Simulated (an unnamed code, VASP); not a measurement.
**Si10Ge (amorphous Si0.9Ge0.1): VASP beside the unnamed code**

Wanted: the spread between two codes on one cell, functional and k mesh. Of the first pair: The structure shown is the start of the unnamed-code relaxation below; VASP solves that cell, so the two are compared at the walk's first step.

Calculated with the unnamed code; plane waves, with VASP 6.6.1 beside it; PBE.

## 1. The starting structure

The cell holds 121 atoms: 110 Si and 11 Ge. Cell: a = 13.617 Å, b = 13.617 Å, c = 13.617 Å, α = 90.0°, β = 90.0°, γ = 90.0°. It derives from Si55Ge6 (amorphous Si0.9Ge0.1). As first built, before any earlier steps moved the atoms or strained the cell (in the runner's words): 122 atoms (110 Si, 12 Ge) placed at random at 2.6 g/cm^3, melted at 3500 K for 10 ps at fixed volume with the Tersoff potential (Tersoff, Phys. Rev. B 39, 5566 (1989)). Quenched from 3100 K to 500 K at 200 K/ps and fixed volume, annealed at 1200 K for 50 ps, held 5 ps. Nearest the centre at fractional (0.817, 0.299, 0.466): Si51 at 2.43 Å, Si36 at 2.53 Å, Si41 at 2.56 Å, Si101 at 2.59 Å, Si103 at 2.73 Å, Si70 at 3.17 Å, Si100 at 3.18 Å, Si97 at 3.19 Å.

## 2. The unnamed code: relaxation, PBE

The unnamed code runs on its default PAW (the set named soft_2) files.

The two programs are compared at the cell with which this relaxation starts, whose forces are those of its first step.

input.yaml

```yaml
crystal:
  lattice:
    - [13.6169, 0.0, 0.0]
    - [0.0, 13.6169, 0.0]
    - [0.0, 0.0, 13.6169]
  atoms:
    - { symbol: Si, position: [0.57583, 0.52487, 0.05863] }
    - { symbol: Si, position: [0.95258, 0.31834, 0.26225] }
[... 2 atom lines left out ...]
    - { symbol: Si, position: [0.65782, 0.43039, 0.62908] }
    - { symbol: Si, position: [0.63376, 0.91023, 0.31968] }
[... 5 atom lines left out ...]
    - { symbol: Si, position: [0.71999, 0.59172, 0.60215] }
    - { symbol: Si, position: [0.12618, 0.07797, 0.34621] }
[... 2 atom lines left out ...]
    - { symbol: Si, position: [0.90722, 0.7061, 0.44315] }
[... 3 atom lines left out ...]
    - { symbol: Si, position: [0.15878, 0.2443, 0.56984] }
    - { symbol: Si, position: [0.99261, 0.59814, 0.33044] }
[... 5 atom lines left out ...]
    - { symbol: Si, position: [0.43324, 0.23855, 0.70712] }
[... 5 atom lines left out ...]
    - { symbol: Si, position: [0.24614, 0.44556, 0.40368] }
[... 2 atom lines left out ...]
    - { symbol: Si, position: [0.72121, 0.14284, 0.43555] }
    - { symbol: Si, position: [0.86732, 0.05584, 0.22099] }
[... 1 atom line left out ...]
    - { symbol: Si, position: [0.627, 0.09146, 0.56909] }
[... 1 atom line left out ...]
    - { symbol: Si, position: [0.66179, 0.32767, 0.36412] }
[... 1 atom line left out ...]
    - { symbol: Si, position: [0.70878, 0.06242, 0.2865] }
[... 2 atom lines left out ...]
    - { symbol: Si, position: [0.11818, 0.95793, 0.47455] }
[... 4 atom lines left out ...]
    - { symbol: Si, position: [0.76446, 0.29877, 0.63609] }
    - { symbol: Si, position: [0.64032, 0.64206, 0.459] }
[... 2 atom lines left out ...]
    - { symbol: Si, position: [0.49863, 0.20511, 0.54836] }
    - { symbol: Si, position: [0.72378, 0.14698, 0.70496] }
    - { symbol: Si, position: [0.82352, 0.37997, 0.12967] }
    - { symbol: Si, position: [0.5674, 0.1077, 0.19658] }
[... 1 atom line left out ...]
    - { symbol: Si, position: [0.93876, 0.37797, 0.83234] }
    - { symbol: Si, position: [0.40844, 0.45715, 0.46823] }
[... 2 atom lines left out ...]
    - { symbol: Si, position: [0.69588, 0.61484, 0.29753] }
    - { symbol: Si, position: [0.65308, 0.15961, 0.86905] }
[... 4 atom lines left out ...]
    - { symbol: Si, position: [0.92716, 0.3354, 0.66801] }
[... 2 atom lines left out ...]
    - { symbol: Si, position: [0.24194, 0.17878, 0.42584] }
[... 6 atom lines left out ...]
    - { symbol: Si, position: [0.96719, 0.15065, 0.32737] }
[... 12 atom lines left out ...]
    - { symbol: Si, position: [0.99307, 0.17997, 0.62571] }
    - { symbol: Si, position: [0.88669, 0.10263, 0.75602] }
    - { symbol: Si, position: [0.64287, 0.36588, 0.08737] }
[... 1 atom line left out ...]
    - { symbol: Si, position: [0.97119, 0.45423, 0.54944] }
[... 2 atom lines left out ...]
    - { symbol: Si, position: [0.76898, 0.45766, 0.30138] }
    - { symbol: Si, position: [0.89431, 0.12642, 0.48386] }
    - { symbol: Si, position: [0.55291, 0.36285, 0.49832] }
    - { symbol: Si, position: [0.92562, 0.44445, 0.3809] }
    - { symbol: Si, position: [0.56472, 0.28093, 0.22207] }
[... 4 atom lines left out ...]
    - { symbol: Si, position: [0.62369, 0.4484, 0.79859] }
[... 2 atom lines left out ...]
    - { symbol: Ge, position: [0.14524, 0.42388, 0.55045] }
    - { symbol: Ge, position: [0.89784, 0.60968, 0.59399] }
[... 2 atom lines left out ...]
    - { symbol: Ge, position: [0.09131, 0.02162, 0.64033] }
[... 1 atom line left out ...]
    - { symbol: Ge, position: [0.96813, 0.86917, 0.44213] }
    - { symbol: Ge, position: [0.86145, 0.95704, 0.56307] }
[... 1 atom line left out ...]
    - { symbol: Ge, position: [0.1166, 0.31004, 0.19785] }
kpoints:
  mp_grid: { grid: [1, 1, 1] }
hamiltonian:
  xc: pbe
scf:
  occupations: { method: fermi_dirac, width: 0.025 }
output:
  forces: true
  eigenvalues: true
relax:
  f_tol: 0.05
  max_steps: 90
```

On the command line:

```
> dft run input.yaml --threads 8 --pin off --max-ram 15872MiB --backend cpu --events-out ev --progress --plain --runs-dir out
```

Numbers of over 12 decimals in the logs are rounded to 6 here.

The program printed:

```text
Engine: dft, aarch64-unknown-linux-gnu
Pseudopotentials: kind: paw
Pseudopotential: Si, paw, valence charge 4, recommended cutoff 420 eV (normal), Si.paw
Pseudopotential: Ge, paw, valence charge 14, recommended cutoff 420 eV (normal), Ge.paw
Functional definition: PBE
  parameter kappa = 0.804
  parameter beta = 0.066725
  exchange = pbe_x(kappa = kappa, mu = beta*pi^2/3)
  correlation = pbe_c(beta = beta)
Crystal: 121 atoms, lattice volume = 2524.845 Å³
Basis set: ecut = 420 eV, 49317 PW (Γ), exchange–correlation on 192×192×192 points (8 copies of the dense FFT grid, shifted against one another)
Bands: 418, of which v1, the nominal top of the filled ones, is band 297 counted from 1 (296 counted from 0)
Symmetry: 1 space group operations
Space group: P1 (ITA 1), of the structure as read, at distance tolerance 1.4e-4 Å
k-points: 1
Non-local potential: Si, projectors of the file, l = 0: 2, l = 1: 2, l = 2: 2
Non-local potential: Ge, projectors of the file, l = 0: 2, l = 1: 2, l = 2: 3, l = 3: 1
PAW form: soft (Blöchl's): semilocal exchange-correlation on the pseudo side does not see the compensation charge
PAW one-centre angular grid: Si, 110 points (default); XC on 64 Gauss nodes
PAW one-centre angular grid: Ge, 590 points (default); XC on 64 Gauss nodes
Initial density: superposition of atomic densities (neutral atoms: chi_scale 0, normalization atom), corrected by the library's trained network
Initial wavefunctions: pseudopotential atomic-orbital guess
Functional: x = pbe(κ = 0.804, μ = 0.219515), c = pbe(β = 0.066725)
SCF iter   1: F=—  HF=-117151.434907 eV  |F-HF|=—  |Δ(HF+E_count)|=         —  Δρ=3.20e-3  dr2=8.48e-1  ethr=1.77e-3  ⟨swp⟩=6.0  Hψ=1836  notcnv=0  defer=51
preconditioner: auto → Resta (q_TF=auto, 2.144 Å⁻¹)  ε∞=5.7  [insulator: Δε(μ)=0.062 eV  Ē_g=7.535 eV  σ=0.025 eV  W_gap=0.55  n_scr=436 (ndim 8)  ℏωp=16.3 eV  f_vac=0.005  D(μ)=28.78/eV (n_scr^D=122)  ε∞_Penn≈5.7]
SCF iter   2: F=—  HF=-117151.342053 eV  |F-HF|=—  |Δ(HF+E_count)|=   9.29e-2  Δρ=1.73e-3  dr2=1.64e-1  ethr=1.43e-4  ⟨swp⟩=2.0  Hψ=484  notcnv=0  defer=97
preconditioner: auto → Kerker (q_TF=auto, 2.144 Å⁻¹)  [metal: Δε(μ)=0.053 eV  Ē_g=7.534 eV  σ=0.025 eV  W_gap=0.48  n_scr=436 (ndim 8)  ℏωp=16.3 eV  f_vac=0.005  D(μ)=31.80/eV (n_scr^D=146)]
SCF iter   3: F=—  HF=-117151.325442 eV  |F-HF|=—  |Δ(HF+E_count)|=   1.66e-2  Δρ=4.33e-4  dr2=1.47e-2  ethr=2.75e-5  ⟨swp⟩=2.0  Hψ=467  notcnv=0  defer=104
SCF iter   4: F=—  HF=-117151.327286 eV  |F-HF|=—  |Δ(HF+E_count)|=   1.84e-3  Δρ=3.01e-4  dr2=3.16e-3  ethr=2.48e-6  ⟨swp⟩=2.0  Hψ=715  notcnv=0  defer=104
SCF iter   5: F=—  HF=-117151.325360 eV  |F-HF|=—  |Δ(HF+E_count)|=   1.93e-3  Δρ=8.52e-5  dr2=7.63e-4  ethr=5.31e-7  ⟨swp⟩=2.0  Hψ=611  notcnv=0  defer=104
SCF iter   6: F=—  HF=-117151.325549 eV  |F-HF|=—  |Δ(HF+E_count)|=   1.89e-4  Δρ=3.89e-5  dr2=2.00e-4  ethr=1.28e-7  ⟨swp⟩=2.0  Hψ=612  notcnv=0  defer=104
SCF iter   7: F=-117151.325611 eV  HF=-117151.325611 eV  |F-HF|=2.15e-7  |Δ(HF+E_count)|=   6.17e-5  Δρ=1.44e-5  dr2=2.79e-5  ethr=1.05e-8  ⟨swp⟩=12.0  Hψ=2499  notcnv=0
SCF 1 converged in 7 iterations: F = -117151.325611 eV  dr2 = 2.79e-5
  greatest PAW one-centre occupation: 0.998 electrons in one spin orbital (limit 2), on the Ge atom at site 118 (counted from 0), in its partial waves of l = 2
relax step   1: F+E_penalty+E_count = -117151.32561130 eV  Δ(F+E_penalty+E_count) = +0.000e0 eV  max|allowed force component| = 1.614e0 eV/Å  Δτ_max = 0.0000 Å  (7 SCF iters, dr2 threshold 6.25e-5 eV, accepted)
Initial density: handed on by an earlier stage of this run
Initial wavefunctions: those handed on with the density
iter 1 solved again at ethr=1.60e-5 eV; its pass at ethr=3.10e-3 eV (dr2=9.52e-2 eV) is discarded
SCF iter   1: F=—  HF=-117151.829002 eV  |F-HF|=—  |Δ(HF+E_count)|=         —  Δρ=1.93e-3  dr2=1.23e-1  ethr=1.60e-5  ⟨swp⟩=3.0  Hψ=1224  notcnv=0  defer=101
preconditioner: auto → Kerker (q_TF=auto, 2.144 Å⁻¹)  [metal: Δε(μ)=0.043 eV  Ē_g=7.539 eV  σ=0.025 eV  W_gap=0.41  n_scr=436 (ndim 8)  ℏωp=16.3 eV  f_vac=0.006  D(μ)=34.73/eV (n_scr^D=170)]
SCF iter   2: F=—  HF=-117151.818414 eV  |F-HF|=—  |Δ(HF+E_count)|=   1.06e-2  Δρ=1.10e-3  dr2=3.30e-2  ethr=1.60e-5  ⟨swp⟩=2.0  Hψ=362  notcnv=0  defer=101
SCF iter   3: F=—  HF=-117151.814901 eV  |F-HF|=—  |Δ(HF+E_count)|=   3.51e-3  Δρ=1.56e-4  dr2=1.14e-3  ethr=5.56e-6  ⟨swp⟩=2.0  Hψ=427  notcnv=0  defer=101
SCF iter   4: F=—  HF=-117151.814819 eV  |F-HF|=—  |Δ(HF+E_count)|=   8.23e-5  Δρ=5.06e-5  dr2=1.71e-4  ethr=1.92e-7  ⟨swp⟩=2.0  Hψ=613  notcnv=0  defer=101
SCF iter   5: F=-117151.814766 eV  HF=-117151.814806 eV  |F-HF|=4.02e-5  |Δ(HF+E_count)|=   1.28e-5  Δρ=2.72e-5  dr2=6.63e-5  ethr=1.68e-8  ⟨swp⟩=12.0  Hψ=2435  notcnv=0
SCF 2 converged in 5 iterations: F = -117151.814766 eV  dr2 = 6.63e-5
[...]
- { symbol: Si, position: [0.905153, 0.707412, 0.442036] }
    - { symbol: Si, position: [0.424838, 0.535169, 0.308311] }
    - { symbol: Si, position: [0.310369, 0.204695, 0.994433] }
    - { symbol: Si, position: [0.410042, 0.362610, 0.228385] }
    - { symbol: Si, position: [0.161613, 0.245543, 0.571375] }
    - { symbol: Si, position: [0.986548, 0.597289, 0.328815] }
    - { symbol: Si, position: [0.460586, 0.705587, 0.825149] }
    - { symbol: Si, position: [0.726218, 0.584213, 0.834397] }
    - { symbol: Si, position: [0.709800, 0.725898, 0.721327] }
    - { symbol: Si, position: [0.189408, 0.00542394, 0.914619] }
    - { symbol: Si, position: [0.968249, 0.658126, 0.748608] }
    - { symbol: Si, position: [0.435721, 0.237244, 0.708646] }
    - { symbol: Si, position: [0.913532, 0.092299, 0.058894] }
    - { symbol: Si, position: [0.934510, 0.637378, 0.167479] }
    - { symbol: Si, position: [0.428471, 0.077229, 0.959523] }
    - { symbol: Si, position: [0.341796, 0.925759, 0.705207] }
    - { symbol: Si, position: [0.561611, 0.926397, 0.559023] }
    - { symbol: Si, position: [0.243643, 0.443862, 0.402159] }
    - { symbol: Si, position: [0.217499, 0.512871, 0.687483] }
    - { symbol: Si, position: [0.155845, 0.651189, 1.000440] }
    - { symbol: Si, position: [0.733389, 0.183812, 0.448634] }
    - { symbol: Si, position: [0.864495, 0.059450, 0.224350] }
    - { symbol: Si, position: [0.165632, 0.755354, 0.866120] }
    - { symbol: Si, position: [0.633000, 0.094854, 0.563365] }
[...]
- { symbol: Si, position: [0.923230, 0.443393, 0.380490] }
    - { symbol: Si, position: [0.564675, 0.284020, 0.224343] }
    - { symbol: Si, position: [0.826695, 0.134375, 0.914836] }
    - { symbol: Si, position: [0.081785, 0.718407, 0.137667] }
    - { symbol: Si, position: [0.898504, 0.538559, 0.861629] }
    - { symbol: Si, position: [0.263843, 0.211592, 0.709067] }
    - { symbol: Si, position: [0.629465, 0.440123, 0.791936] }
    - { symbol: Si, position: [0.739517, 0.781305, 0.424108] }
    - { symbol: Ge, position: [0.909866, 0.891631, 0.267884] }
    - { symbol: Ge, position: [0.143169, 0.424889, 0.549832] }
    - { symbol: Ge, position: [0.898737, 0.607793, 0.591712] }
    - { symbol: Ge, position: [0.862630, 0.799012, 0.791530] }
    - { symbol: Ge, position: [0.593387, 0.824277, 0.829592] }
    - { symbol: Ge, position: [0.093666, 0.022198, 0.640986] }
    - { symbol: Ge, position: [0.829043, 0.306465, 0.956341] }
    - { symbol: Ge, position: [0.967599, 0.869917, 0.441453] }
    - { symbol: Ge, position: [0.863133, 0.961308, 0.561865] }
    - { symbol: Ge, position: [0.054030, 0.887280, 0.155617] }
    - { symbol: Ge, position: [0.112795, 0.309482, 0.196762] }
```

Wall time 2.7 min (8 threads of Arm Neoverse V1, shared host); peak memory 3.2 GiB.

The column dr2 measures how far the density is from self-consistency, as an energy; F and HF (Harris–Foulkes) agree once it is small.

## 3. VASP: single point, PBE, start cell, pair 1

The same cell, functional, mesh and smearing now go to VASP, with its own data sets.

Lines of VASP's logs that name or quote its potential files are left out.

INCAR

```
SYSTEM = Si10Ge
PREC = Accurate
ENCUT = 410
EDIFF = 1E-06
NELM = 120
ISMEAR = -1
SIGMA = 0.025
LREAL = Auto
ALGO = Normal
GGA = PE
NBANDS = 384
LORBIT = 11
LWAVE = .FALSE.
LCHARG = .FALSE.
ISIF = 2
LASPH = .TRUE.
GGA_COMPAT = .FALSE.
NCORE = 4
```

POSCAR

```
Si10Ge
1.0
   13.6169000000      0.0000000000      0.0000000000
    0.0000000000     13.6169000000      0.0000000000
    0.0000000000      0.0000000000     13.6169000000
Si Ge
110 11
Direct
    0.5758285660      0.5248698309      0.0586330222
    0.9525809839      0.3183397102      0.2622476481
[... 2 atom lines left out ...]
    0.6578222650      0.4303916457      0.6290785715
    0.6337565819      0.9102292005      0.3196836284
[... 5 atom lines left out ...]
    0.7199876624      0.5917205825      0.6021488004
    0.1261814363      0.0779692882      0.3462094897
[... 2 atom lines left out ...]
    0.9072182362      0.7061005075      0.4431478530
[... 3 atom lines left out ...]
    0.1587806329      0.2442993633      0.5698433564
    0.9926121217      0.5981390772      0.3304423180
[... 5 atom lines left out ...]
    0.4332410461      0.2385491558      0.7071212978
[... 5 atom lines left out ...]
    0.2461426610      0.4455566245      0.4036821890
[... 2 atom lines left out ...]
    0.7212067357      0.1428372096      0.4355470041
    0.8673192871      0.0558423723      0.2209900932
[... 1 atom line left out ...]
    0.6270002717      0.0914598771      0.5690869434
[... 1 atom line left out ...]
    0.6617879253      0.3276663558      0.3641210555
[... 1 atom line left out ...]
    0.7087810001      0.0624224309      0.2864969266
[... 2 atom lines left out ...]
    0.1181766775      0.9579272815      0.4745500077
[... 4 atom lines left out ...]
    0.7644618085      0.2987684422      0.6360919152
    0.6403219529      0.6420624371      0.4590031505
[... 2 atom lines left out ...]
    0.4986303784      0.2051127643      0.5483626964
    0.7237770711      0.1469791215      0.7049622161
    0.8235207720      0.3799690091      0.1296697486
    0.5673978659      0.1076970529      0.1965792508
[... 1 atom line left out ...]
    0.9387599233      0.3779714913      0.8323406943
    0.4084409814      0.4571525090      0.4682269826
[... 2 atom lines left out ...]
    0.6958779164      0.6148389134      0.2975273374
    0.6530781602      0.1596104840      0.8690524275
[... 4 atom lines left out ...]
    0.9271566950      0.3353993934      0.6680081369
[... 2 atom lines left out ...]
    0.2419419985      0.1787778422      0.4258384801
[... 6 atom lines left out ...]
    0.9671878328      0.1506510292      0.3273726032
[... 12 atom lines left out ...]
    0.9930674383      0.1799675403      0.6257077602
    0.8866922721      0.1026298203      0.7560164208
    0.6428702568      0.3658835712      0.0873693719
[... 1 atom line left out ...]
    0.9711902122      0.4542296705      0.5494422372
[... 2 atom lines left out ...]
    0.7689782550      0.4576592323      0.3013828404
    0.8943078087      0.1264164384      0.4838619656
    0.5529085181      0.3628505754      0.4983219382
    0.9256218376      0.4444477084      0.3809016737
    0.5647173733      0.2809303145      0.2220696341
[... 4 atom lines left out ...]
    0.6236882110      0.4483986811      0.7985885187
[... 2 atom lines left out ...]
    0.1452386373      0.4238776814      0.5504483399
    0.8978401839      0.6096835550      0.5939898215
[... 2 atom lines left out ...]
    0.0913130008      0.0216201926      0.6403292967
[... 1 atom line left out ...]
    0.9681278411      0.8691699285      0.4421270627
    0.8614515786      0.9570386799      0.5630723586
[... 1 atom line left out ...]
    0.1165977572      0.3100411988      0.1978497308
```

KPOINTS

```
Automatic mesh
0
Gamma
1 1 1
0 0 0
```

PAW data sets: Si and Ge_d (PBE family, release 64).

On the command line:

```
> mpirun -np 16 vasp_gam
```

The program printed:

```text
[banner, memory and clock lines left out]
running   16 mpi-ranks, on    1 nodes
[...]
LDA part: xc-table for (Slater+PW92), standard interpolation
 POSCAR, INCAR and KPOINTS ok, starting setup
[...]
entering main loop
       N       E                     dE             d eps       ncg     rms          rms(c)
DAV:   1     0.744549110477E+04    0.74455E+04   -0.18036E+05   768   0.178E+03
DAV:   2     0.103438030105E+04   -0.64111E+04   -0.61509E+04   768   0.439E+02
DAV:   3    -0.427335975892E+03   -0.14617E+04   -0.13443E+04   912   0.179E+02
DAV:   4    -0.615757074489E+03   -0.18842E+03   -0.17942E+03  1000   0.653E+01
[...]
DAV:  17    -0.613787717362E+03   -0.52648E-05   -0.12406E-05   832   0.833E-03    0.289E-03
DAV:  18    -0.613787719088E+03   -0.17257E-05   -0.27071E-06   600   0.723E-03    0.140E-03
DAV:  19    -0.613787719528E+03   -0.44030E-06   -0.16171E-06   624   0.283E-03
   1 F= -.61378772E+03 E0= -.61375581E+03  d E =-.638287E-01
```

OUTCAR, selected parts (step 3):

```text
  FREE ENERGIE OF THE ION-ELECTRON SYSTEM (eV)
  ---------------------------------------------------
  free  energy   TOTEN  =      -613.7877195285 eV

  energy  without entropy=     -613.7238908624  energy(sigma->0) =     -613.75580520
```

The gap is under twice the smearing width, so the edge states are partly filled and the run can't tell a small gap from a semimetal.

(Part 1 of 2 ends here.)

[Lines on the potential files, build, host, timing and source positions are cut from VASP's logs without a mark.]

[Logs are printed without paths, hosts, clocks, repeated set-up lines and the standing remarks that a program may print on its own settings, such as how far it seeks lower states.]

[Hosts, paths, dates, database ids (printed as entryN), source tags and the programs' standing remarks are cut or masked in the printed files.]

[VASP runs that did not converge can be left out without a line of their own.]
